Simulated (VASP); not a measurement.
# CuF2 (P2) in VASP: single point with PBEsol

Aim: the single point of CuF2 with PBEsol.

Program: VASP 6.6.1. These are calculated values, not measurements. Logs are shortened: lines on timing, memory, paths and dates and some standing lists are left out, and cuts for length are marked.

## Step 1: The cell of the first run

Symmetry: P2, No. 3, monoclinic system. Conventional cell: a = 3.679 Å, b = 3.894 Å, c = 3.854 Å, α = 90.00°, β = 90.24°, γ = 90.00°. Cu (site symmetry 2) has 4 F at 1.69 to 2.20 Å within 2.3 Å. F (site symmetry 2) has 2 Cu at 1.69 to 2.20 Å within 2.3 Å. Within 2.6 Å of F (site symmetry 2) lie 2 Cu at 1.93 Å.

## Step 2: Single point, PBEsol (strained and its atoms moved)

File INCAR:

```
PREC     = Accurate       # precision mode
ENCUT    = 520            # plane-wave cutoff, eV
EDIFF    = 1E-6           # SCF threshold, eV
ISMEAR   = 0              # smearing method
SIGMA    = 0.1            # smearing width, eV
LREAL    = False          # projectors in reciprocal space
LASPH    = True           # aspherical terms in the spheres
NELM     = 100            # most SCF steps
ALGO     = Normal         # electronic algorithm
ISIF     = 2              # what is computed and relaxed
LWAVE    = False          # write WAVECAR
LCHARG   = False          # write CHGCAR
GGA      = PS             # functional
NBANDS   = 20             # bands
```

File KPOINTS:

```
regular mesh
0
Gamma
  10 10 10
```

File POSCAR:

```
CuF2
1.0
    3.8939313013      0.0000000000      0.0000000000
    0.0000000000      3.8540631043     -0.0081684840
    0.0000000000     -0.0078639249      3.6789100042
Cu F
1 2
Direct
   -0.0341698226      0.0000000000      0.0000000000
    0.5309660686      0.0000000000      0.0000000000
    0.0032037539      0.5000000000      0.0000000000
```

Potentials or basis: VASP PAW PBE potentials, release 64 (Cu, F).

Run with:

```bash
> cat potpaw_PBE.64/Cu/POTCAR potpaw_PBE.64/F/POTCAR > POTCAR
> mpirun -np 1 vasp_std > vasp.out
```

OUTCAR:

```text
PREC = Accurate
   ENCUT = 520
   EDIFF = 1E-6
   ISMEAR = 0
   LREAL = False
   LASPH = True
   NELM = 100
   ISIF = 2
   GGA = PS

 ion  position               nearest neighbor table
   1  0.966  0.000  0.000-   2 1.69   3 1.93   3 1.93   2 2.20
   2  0.531  0.000  0.000-   1 1.69   1 2.20
   3  0.003  0.500  0.000-   1 1.93   1 1.93

  LATTYP: Found a simple monoclinic cell.
 ALAT       =     3.6789184090
 B/A-ratio  =     1.0584445939
 C/A-ratio  =     1.0476100125
 COS(beta)  =    -0.0042569974

  Lattice vectors:

 A1 = (   0.0000000000,  -0.0078639249,   3.6789100042)
 A2 = (   3.8939313013,   0.0000000000,   0.0000000000)
 A3 = (   0.0000000000,   3.8540631043,  -0.0081684840)

Analysis of symmetry for initial positions (statically):
=====================================================================
 Subroutine PRICEL returns:
 Original cell was already a primitive cell.

 Routine SETGRP: Setting up the symmetry group for a
 simple monoclinic supercell.

 Subroutine GETGRP returns: Found  2 space group operations
 (whereof  2 operations were pure point group operations)
 out of a pool of  4 trial point group operations.

The static configuration has the point symmetry C_2 .

Analysis of symmetry for dynamics (positions and initial velocities):
=====================================================================
 Subroutine PRICEL returns:
 Original cell was already a primitive cell.

 Routine SETGRP: Setting up the symmetry group for a
 simple monoclinic supercell.

 Subroutine GETGRP returns: Found  2 space group operations
 (whereof  2 operations were pure point group operations)
 out of a pool of  4 trial point group operations.

The dynamic configuration has the point symmetry C_2 .

 Subroutine INISYM returns: Found  2 space group operations
 (whereof  2 operations are pure point group operations),
 and found     1 'primitive' translations

----------------------------------------------------------------------------------------

                                     Primitive cell

  volume of cell :      55.2108

  direct lattice vectors                    reciprocal lattice vectors
     3.893931301  0.000000000  0.000000000     0.256809872  0.000000000  0.000000000
     0.000000000  3.854063104 -0.008168484     0.000000000  0.259467607  0.000554630
     0.000000000 -0.007863925  3.678910004     0.000000000  0.000576110  0.271820873

  length of vectors
     3.893931301  3.854071761  3.678918409     0.256809872  0.259468200  0.271821484

  position of ions in fractional coordinates (direct lattice)
     0.965830177  0.000000000  0.000000000
     0.530966069  0.000000000  0.000000000
     0.003203754  0.500000000  0.000000000

  ion indices of the primitive-cell ions
   primitive index   ion index
                 1           1
                 2           2
                 3           3

----------------------------------------------------------------------------------------

 KPOINTS: regular mesh

Automatic generation of k-mesh.
 Grid dimensions read from file:
 generate k-points for:   10   10   10

 Generating k-lattice:

  Cartesian coordinates                     Fractional coordinates (reciprocal lattice)
     0.025680987  0.000000000  0.000000000     0.100000000  0.000000000  0.000000000
     0.000000000  0.025946761  0.000055463     0.000000000  0.100000000  0.000000000
     0.000000000  0.000057611  0.027182087     0.000000000  0.000000000  0.100000000

  Length of vectors
     0.025680987  0.025946820  0.027182148

  Shift w.r.t. Gamma in fractional coordinates (k-lattice)
     0.000000000  0.000000000  0.000000000

 Subroutine IBZKPT returns following result:
 ===========================================

 Found    312 irreducible k-points:

 Following reciprocal coordinates:
            Coordinates               Weight
  0.000000  0.000000  0.000000      1.000000
  0.100000  0.000000  0.000000      2.000000
  0.200000  0.000000  0.000000      2.000000
  0.300000  0.000000  0.000000      2.000000
  0.400000  0.000000  0.000000      2.000000
  0.500000  0.000000  0.000000      1.000000
[... 16 lines left out ...]
  0.400000  0.300000  0.000000      4.000000
  0.500000  0.300000  0.000000      2.000000
 [... further k-points ...]
   k-points           NKPTS =    312   k-points in BZ     NKDIM =    312   number of bands    NBANDS=     20
   number of dos      NEDOS =    301   number of ions     NIONS =      3
   total plane-waves  NPLWV =  25200
   dimension x,y,z NGX =    30 NGY =   30 NGZ =   28
   dimension x,y,z NGXF=    60 NGYF=   60 NGZF=   56
   ions per type =               1   2
   NGX,Y,Z   is equivalent  to a cutoff of  12.81, 12.94, 12.65 a.u.
   NGXF,Y,Z  is equivalent  to a cutoff of  25.62, 25.88, 25.31 a.u.
 SYSTEM =  unknown system
   PREC   = accura    normal or accurate (medium, high low for compatibility)
   ISTART =      0    job   : 0-new  1-cont  2-samecut
   ICHARG =      2    charge: 1-file 2-atom 10-const
   ISPIN  =      1    spin polarized calculation?
   LNONCOLLINEAR =      F non collinear calculations
   LSORBIT =      F    spin-orbit coupling
   LASPH  =      T    aspherical Exc in radial PAW
   ENCUT  =  520.0 eV  38.22 Ry    6.18 a.u.   7.24  7.17  6.84*2*pi/ulx,y,z
   NELM   =    100;   NELMIN=  2; NELMDL= -5     # of ELM steps
   EDIFF  = 0.1E-05   stopping-criterion for ELM
   LREAL  =      F    real-space projection
   EDIFFG = 0.1E-04   stopping-criterion for IOM
   NSW    =      0    number of steps for IOM
   IBRION =     -1    ionic relax: 0-MD 1-quasi-New 2-CG
   NFREE  =      0    steps in history (QN), initial steepest desc. (CG)
   ISIF   =      2    stress and relaxation
   ISYM   =      2    0-nonsym 1-usesym 2-fastsym
   POTIM  = 0.5000    time-step for ionic-motion
   TEBEG  =    0.0;   TEEND  =   0.0 temperature during run
   PSTRESS=    0.0 pullay stress
   NELECT =      25.0000    total number of electrons
   NUPDOWN=      -1.0000    fix difference up-down
   EMIN   =  10.00;   EMAX   =-10.00  energy-range for DOS
   EFERMI =   0.00;   METHOD = LEGACY
   ISMEAR =     0;   SIGMA  =   0.10  broadening in eV -4-tet -1-fermi 0-gaus
   EFERMI_NEDOS =   21; number of points for ismear=-14 and -15
   IALGO  =     38    algorithm
   IMIX   =      4    mixing-type and parameters
     AMIX     =   0.40;   BMIX     =  1.00
     AMIX_MAG =   1.60;   BMIX_MAG =  1.00
  volume/ion in A,a.u.               =      18.40       124.19
  Fermi-wavevector in a.u.,A,eV,Ry     =   1.257130  2.375631 21.502306  1.580375
  Thomas-Fermi vector in A             =   2.390804
   LORBIT       =      0    0 simple, 1 ext, 2 COOP (PROOUT), +10 PAW based schemes
   GGA     = PS    functional components
   LHFCALC =     F    Hartree Fock is set to
   AEXX    =    0.0000 exact exchange contribution
   IVDW    =     0    specifies the selected vdW correction
   LEPSILON=     F    determine dielectric tensor
   LRPA    =     F    only Hartree local field effects (RPA)
 non-spin polarized calculation
 Gauss-broadening in eV      SIGMA  =   0.10
  energy-cutoff  :      520.00
  volume of cell :       55.21
 maximum number of plane-waves:      1505
 NGX is ok and might be reduce to    30
   NGX = 15   NGY = 15   NGZ = 13

 number of electron      25.0000001 magnetization

 Free energy of the ion-electron system (eV)
  ---------------------------------------------------
  ext. energy  EPLUGINS =         0.00000000
  ---------------------------------------------------
  free energy    TOTEN  =       -11.67798403 eV

  energy without entropy =      -11.67091390  energy(sigma->0) =      -11.67444896

 E-fermi :  -2.1913     XC(G=0):  -7.7641

 val. band max:       -2.2032657455   @ k =   0.1000  -0.4000   0.4000
 cond. band min:      -2.1886953110   @ k =   0.1000   0.4000   0.5000
 fundamental gap:      0.0145704345
 Fermi energy:        -2.1913141868

 k-point     1 :       0.0000    0.0000    0.0000
  band No.  band energies     occupation
      1     -24.1742      2.00000
      2     -23.5402      2.00000
      3      -7.0340      2.00000
      4      -6.7258      2.00000
      5      -5.3170      2.00000
      6      -5.1205      2.00000
[... 12 lines left out ...]
     19      12.4308      0.00000
     20      13.9143      0.00000

 k-point     2 :       0.1000    0.0000    0.0000
  band No.  band energies     occupation
      1     -24.1562      2.00000
      2     -23.5487      2.00000
      3      -7.1850      2.00000
      4      -6.7101      2.00000
      5      -5.3516      2.00000
      6      -5.1845      2.00000
[... 12 lines left out ...]
     19      12.4978      0.00000
     20      14.4870      0.00000

 k-point     3 :       0.2000    0.0000    0.0000
  band No.  band energies     occupation
      1     -24.1062      2.00000
      2     -23.5744      2.00000
      3      -7.5385      2.00000
      4      -6.6648      2.00000
      5      -5.4386      2.00000
      6      -5.3426      2.00000
[... 12 lines left out ...]
     19      12.7619      0.00000
     20      15.5587      0.00000

 k-point     4 :       0.3000    0.0000    0.0000
  band No.  band energies     occupation
      1     -24.0352      2.00000
      2     -23.6150      2.00000
      3      -7.9171      2.00000
      4      -6.5974      2.00000
      5      -5.5388      2.00000
      6      -5.5302      2.00000
[... 12 lines left out ...]
     19      13.1587      0.00000
     20      15.3788      0.00000

 k-point     5 :       0.4000    0.0000    0.0000
  band No.  band energies     occupation
      1     -23.9630      2.00000
      2     -23.6621      2.00000
      3      -8.1908      2.00000
      4      -6.5274      2.00000
      5      -5.6863      2.00000
      6      -5.6143      2.00000
[... 12 lines left out ...]
     19      13.5163      0.00000
     20      14.9491      0.00000
[... 353 lines left out ...]
      6      -5.4136      2.00000
[... 12 lines left out ...]
     19      13.1425      0.00000
     20      15.5347      0.00000

 k-point    22 :       0.3000    0.3000    0.0000
  band No.  band energies     occupation
      1     -23.9668      2.00000
      2     -23.6009      2.00000
      3      -8.0679      2.00000
      4      -7.5234      2.00000
      5      -6.2766      2.00000
      6      -5.5178      2.00000
[... 12 lines left out ...]
     19      13.4029      0.00000
     20      15.6949      0.00000

 k-point    23 :       0.4000    0.3000    0.0000
  band No.  band energies     occupation
      1     -23.9220      2.00000
      2     -23.6169      2.00000
      3      -8.3256      2.00000
      4      -7.5543      2.00000
      5      -6.4364      2.00000
      6      -5.5993      2.00000
[... 12 lines left out ...]
     19      13.8185      0.00000
     20      15.5634      0.00000

 k-point    24 :       0.5000    0.3000    0.0000
  band No.  band energies     occupation
      1     -23.9032      2.00000
      2     -23.6245      2.00000
      3      -8.4243      2.00000
      4      -7.5582      2.00000
      5      -6.4927      2.00000
      6      -5.6293      2.00000
[... 12 lines left out ...]
     19      14.0451      0.00000
     20      15.5149      0.00000

 [... further k-points ...]

------------------------ aborting loop because EDIFF is reached ----------------------------------------

  FORCE on cell =-STRESS in cart. coord.  units (eV):
  Direction    XX          YY          ZZ          XY          YZ          ZX
  --------------------------------------------------------------------------------------
  -------------------------------------------------------------------------------------
  Total        1.2317707     -3.6370458     -0.0936030      0.0000000      0.0046623      0.0000000
  in kB       35.7450709   -105.5443654     -2.7162896      0.0000000      0.1352957      0.0000000
  external PRESSURE =     -24.1718614 kB  Pullay stress =       0.0000000 kB

 VOLUME and BASIS-vectors are now :
 -----------------------------------------------------------------------------
  energy-cutoff  :      520.00
  volume of cell :       55.21
      direct lattice vectors                 reciprocal lattice vectors
     3.893931301  0.000000000  0.000000000     0.256809872  0.000000000  0.000000000
     0.000000000  3.854063104 -0.008168484     0.000000000  0.259467607  0.000554630
     0.000000000 -0.007863925  3.678910004     0.000000000  0.000576110  0.271820873

 POSITION                                       TOTAL-FORCE (eV/Angst)
 -----------------------------------------------------------------------------------
      3.76088      0.00000      0.00000         3.720910      0.000000      0.000000
      2.06755      0.00000      0.00000        -3.725693      0.000000      0.000000
      0.01248      1.92703     -0.00408         0.004783     -0.000000      0.000000
 -----------------------------------------------------------------------------------
    total drift:                                0.000472     -0.000000     -0.000006

  FREE ENERGIE OF THE ION-ELECTRON SYSTEM (eV)
  ---------------------------------------------------
  free  energy   TOTEN  =       -11.6779840277 eV

  energy  without entropy=      -11.6709138951  energy(sigma->0) =      -11.67444896
```

Wall time 4.9 min (1 thread of Intel Xeon Platinum 8259CL at 2.50GHz (Skylake/Cascade Lake), shared host); peak memory 0.4 GiB.

Results:

```
Free energy   : -11.6780 eV
Pressure      : -2.4 GPa
Largest force : 3.726 eV/Å
```

Forces on the atoms (eV/Å):
```
Cu   3.721  0.000  0.000
F   -3.726  0.000  0.000
F    0.005  0.000  0.000
```

Stress tensor (GPa, compression positive):
```
  3.57   0.00   0.00
  0.00 -10.55   0.01
  0.00   0.01  -0.27
```

Caveat: the cell differs from its parent crystal (strained and its atoms moved); the PAW data sets were made with another functional, which shifts forces and pressure a little; an odd number of electrons without spin polarisation forces a metal; a magnetic or distorted state may lie lower; semilocal functionals often make such compounds metallic where correlation or magnetic order opens a gap, which also shifts bond lengths.
